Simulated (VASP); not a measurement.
A run of VASP 6.6.1 is set up as follows.

Contents of INCAR:

```
  PREC = Accurate
  ENCUT = 520
  EDIFF = 1E-7
  ISMEAR = -1
  SIGMA = 0.05
  LREAL = False
  LASPH = True
  NELM = 100
  ALGO = Normal
  ISIF = 2
  LWAVE = False
  LCHARG = False
  ISPIN = 2
  MAGMOM = 3 3 4 4 0 0 0 0
  LORBIT = 11
  LMAXMIX = 6
  GGA = PE
  NBANDS = 52
```

KPOINTS

```
regular mesh
0
Gamma
  7 7 3
```

POSCAR

```
NdMnPO
1.0
    4.1045560000      0.0000000000      0.0000000000
    0.0000000000      4.1045560000      0.0000000000
    0.0000000000      0.0000000000      8.9088370000
Nd Mn P O
2 2 2 2
Direct
    0.5000000000      0.0000000000      0.1297580000
    0.0000000000      0.5000000000      0.8702420000
    0.0000000000      0.0000000000      0.5000000000
    0.5000000000      0.5000000000      0.5000000000
    0.5000000000      0.0000000000      0.6732250000
    0.0000000000      0.5000000000      0.3267750000
    0.0000000000      0.0000000000      0.0000000000
    0.5000000000      0.5000000000      0.0000000000
```

Potentials or basis: VASP PAW PBE potentials, release 64 (Nd, Mn_pv, P, O).

Command:

```sh
$ cat potpaw_PBE.64/Nd/POTCAR potpaw_PBE.64/Mn_pv/POTCAR potpaw_PBE.64/P/POTCAR potpaw_PBE.64/O/POTCAR > POTCAR
$ mpirun -np 1 vasp_std > vasp.out
```

Problem. What does it give for the pressure?

Solution. -7.8 GPa.

Problem. What does it give for the largest force?

Solution. 1.691 eV/Å.

Problem. What does it give for the net moment?

Solution. 13.62 μB per cell.

Problem. What does it give for the band gap on the k mesh?

Solution. None (metal or under the smearing width).

Forces on the atoms (eV/Å):
```
Nd   0.000  0.000 -0.223
Nd   0.000  0.000  0.223
Mn   0.000  0.000  0.000
Mn   0.000  0.000  0.000
P    0.000  0.000 -1.691
P    0.000  0.000  1.691
O    0.000  0.000  0.000
O    0.000  0.000  0.000
```

Caveat: the magnetic or orbital state may not be the lowest; spin-orbit coupling is left out, which moves the levels of the heavy elements; without U or exact exchange the f levels are misplaced, which can close gaps and shift moments and volumes; only a ferromagnetic start was run, and an antiferromagnetic order may lie lower in energy; forces of over 1 eV/Å show positions far from the minimum, so gaps and moduli don't describe the material at rest. The state reached can hang on the start; a lower one may exist.

Time and hardware: the PBE single point behind this (8 atoms in its input) needed 10 min on one MPI rank of Intel Xeon Platinum 8488C (Sapphire Rapids). The host was shared with other jobs, which can slow a run.
